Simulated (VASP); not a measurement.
# SmS: magnetic orders, part 3 of 3

Wanted: the lowest of several collinear orders of SmS. The start is a cell from a database of measured crystal structures.

VASP 6.6.1, plane waves and PAW; the level of theory is named at each step.

Still holding for the runs below: The magnetic state follows from one typed start and may not be the lowest. The k-mesh is coarse for a metal. DFT+U on an f shell has many metastable occupations, and no search among them was made.

So far, largest spin moment in the PAW sphere (μB): step 2 (magnetic order, 2 atoms, start order ferro) 5.57.

The database entry behind the starting cell differs from later determinations by our own check (inexact against later determinations), so it need not match the best structure at ambient conditions.

## 3. Magnetic order, 4 atoms, start order antiferro q=(0,0,1/2) (continued)

Level of this step: PBE, DFT+U (Sm f 6 eV), spin-polarised, from moments of both signs; plane waves and PAW (Sm, S) (VASP).

Valence density in the ac plane at fractional y = 0.000, with atoms of S within 0.2 Å of it. It is the smooth field of the valence electrons, not physical close to the nuclei.

Ten even steps from '_' (0.1 e/Å³) to '@' (1.1 e/Å³), each cell a mean:
```
--++@@##--..________..==%%%%
@@@@@@##--..__________..==##
++##**++::..____________..--
..::--::....______________..
____________________________
____________________________
____________________________
____________________........
--..______________..--==++==
##++::..__________..==##@@@@
%%@@++::__________..==%%@@##
__**@@++..________..--##@@::
--++@@##--..________..==%%%%
@@@@@@##--..__________..==##
++##**++::..____________..--
..::--::....______________..
____________________________
____________________________
____________________________
____________________........
--..______________..--==++==
##++::..__________..==##@@@@
%%@@++::__________..==%%@@##
__**@@++..________..--##@@::
```
Columns run along a (4.2 Å), rows up along c (8.3 Å). Atoms in or near the plane, at fractional coordinates: S at (0.00, 0.00), S at (0.00, 0.50).

The largest moment at the end is 5.34 μB, and the moments of the cell sum to 0.00 μB.

## 4. Magnetic order, 4 atoms, start order antiferro q=(0,1/2,1/2)

INCAR

```
SYSTEM = SmS
PREC = Accurate
ENCUT = 410
EDIFF = 1E-06
NELM = 150
ISMEAR = -1
SIGMA = 0.1
LREAL = .FALSE.
ALGO = Normal
GGA = PE
NBANDS = 33
ISPIN = 2
MAGMOM = 5 -5 0 0
LDAU = .TRUE.
LDAUTYPE = 2
LDAUL = 3 -1
LDAUU = 6 0
LDAUJ = 0 0
LDAUPRINT = 1
LASPH = .TRUE.
LMAXMIX = 6
AMIX = 0.2
BMIX = 1E-04
AMIX_MAG = 0.8
BMIX_MAG = 1E-04
LORBIT = 11
LWAVE = .FALSE.
LCHARG = .FALSE.
KPAR = 4
```

POSCAR

```
SmS
1.0
    0.0000000000      2.9400000000      2.9400000000
    5.8800000000      0.0000000000      5.8800000000
    5.8800000000      2.9400000000      2.9400000000
Sm S
2 2
Direct
    0.5000000000      0.0000000000      0.5000000000
    0.5000000000      0.5000000000      0.5000000000
    0.0000000000      0.0000000000      0.0000000000
    0.0000000000      0.5000000000      0.0000000000
```

KPOINTS

```
Automatic mesh
0
Gamma
8 4 8
0 0 0
```

Potentials, in the order of the species: Sm and S (PBE family, release 64).

On the command line:

```sh
$ mpirun -np 4 vasp_std
```

Log:

```text
[banner, memory and clock lines left out]
running    4 mpi-ranks, on    1 nodes
[...]
LDA part: xc-table for (Slater+PW92), standard interpolation
 POSCAR, INCAR and KPOINTS ok, starting setup
[...]
entering main loop
       N       E                     dE             d eps       ncg     rms          rms(c)
DAV:   1     0.368379404314E+03    0.36838E+03   -0.13439E+04  6876   0.394E+03
DAV:   2     0.726139410074E+02   -0.29577E+03   -0.25977E+03  7024   0.414E+02
DAV:   3    -0.649049058527E+01   -0.79104E+02   -0.76685E+02  8161   0.218E+02
DAV:   4    -0.169379677232E+02   -0.10447E+02   -0.10336E+02  9662   0.730E+01
[...]
DAV:  23    -0.331869772977E+02   -0.62575E-05   -0.91505E-05 10008   0.169E-01    0.385E-01
DAV:  24    -0.331869826456E+02   -0.53479E-05   -0.20981E-05  8800   0.578E-02    0.234E-01
DAV:  25    -0.331869834580E+02   -0.81237E-06   -0.93863E-06  7462   0.546E-02
   1 F= -.33186983E+02 E0= -.33160042E+02  d E =-.538838E-01  mag=     0.0000
```

Elapsed: 2.4 min, on 4 MPI ranks of AMD EPYC 9R45, shared host; peak memory 1.6 GiB; 9.3 min of CPU time.

From OUTCAR (step 4):

```text
  Total        1.9050784      1.7315562      1.7315562     -0.0000000     -0.0000000      0.0000000
  in kB       30.0276577     27.2926173     27.2926173     -0.0000000     -0.0000000      0.0000000
  external PRESSURE =      28.2042974 kB  Pullay stress =       0.0000000 kB

 POSITION                                       TOTAL-FORCE (eV/Angst)
 -----------------------------------------------------------------------------------
      2.94000      2.94000      2.94000        -0.000000      0.000000      0.000000
      5.88000      2.94000      5.88000         0.000000      0.000000      0.000000
      0.00000      0.00000      0.00000         0.000000     -0.000000     -0.000000
      2.94000      0.00000      2.94000        -0.000000     -0.000000     -0.000000
 -----------------------------------------------------------------------------------
    total drift:                                0.000000      0.000000      0.000000

  FREE ENERGIE OF THE ION-ELECTRON SYSTEM (eV)
  ---------------------------------------------------
  free  energy   TOTEN  =       -33.1869834580 eV

  energy  without entropy=      -33.1330997001  energy(sigma->0) =      -33.16004158

 magnetization (x)
# of ion       s       p       d       f       tot
--------------------------------------------------
    1       -0.021  -0.101   0.044   5.732   5.654
    2        0.021   0.101  -0.044  -5.732  -5.654
    3        0.003   0.028   0.000   0.000   0.031
    4       -0.003  -0.028   0.000   0.000  -0.031
--------------------------------------------------
tot          0.000   0.000   0.000   0.000   0.000

[... 3 further parts left out ...]
[key lines of the parts left out:]
E-fermi :   4.4219
```

Spin moment in the PAW sphere by atom:

| atom | spin moment in the PAW sphere (μB) |
| --- | --- |
| Sm1 | 5.65 |
| Sm2 | -5.65 |
| S3 | 0.03 |
| S4 | -0.03 |

The largest moment at the end is 5.65 μB, and the moments of the cell sum to 0.00 μB.

## 5. Summary

This step: collinear magnetic orders, PBE, DFT+U (Sm f 6 eV); plane waves and PAW (VASP 6.6.1).

Derived from the runs above.

This step gave:

```yaml
mean_moment_in_the_lowest_run: 5.654 μB
```

Orders, by row:

| order | signs | energy above the lowest (meV/magnetic atom) | total moment (μB) | mean moment on carriers (μB) | gap on the mesh (eV) | signs at the end, of the atoms given a moment |
| --- | --- | --- | --- | --- | --- | --- |
| ferro | + | 1467 | 5.923 | 5.57 | 0 | + |
| antiferro q=(0,0,1/2) | +- | 576.2 | 0 | 5.338 | 0 | +- |
| antiferro q=(0,1/2,1/2) | +- | 0 | 0 | 5.654 | 0 | +- |

## 6. Results

| Property | Result |
| --- | --- |
| lowest order | antiferro q=(0,1/2,1/2) |
| mean moment in the lowest run | 5.65 μB |

In words: The lowest run started as antiferro q=(0,1/2,1/2) and holds 5.65 μB on average over the atoms that were given a moment; the next state, from antiferro q=(0,0,1/2), lies 576.2 meV a magnetic atom higher. It ends with the signs +- and a net moment of 0.00 μB a cell: opposed moments that cancel. The cell was not relaxed for each state; their pressures run from -3.3 to 2.8 GPa, which can move the order. Only these collinear orders were tried, and their comparison leaves spin-orbit coupling out.

[Lines on the potential files, build, host, timing and source positions are cut from VASP's logs without a mark.]

[Logs are printed without paths, hosts, clocks, repeated set-up lines and the standing remarks that a program may print on its own settings, such as how far it seeks lower states.]

[Hosts, paths, dates, database ids (printed as entryN), source tags and the programs' standing remarks are cut or masked in the printed files.]

[Runs that stopped without an error message from VASP are left out.]

[In band tables of VASP the shares of atoms and orbitals are scaled to a sum of 1 inside the atoms' spheres.]
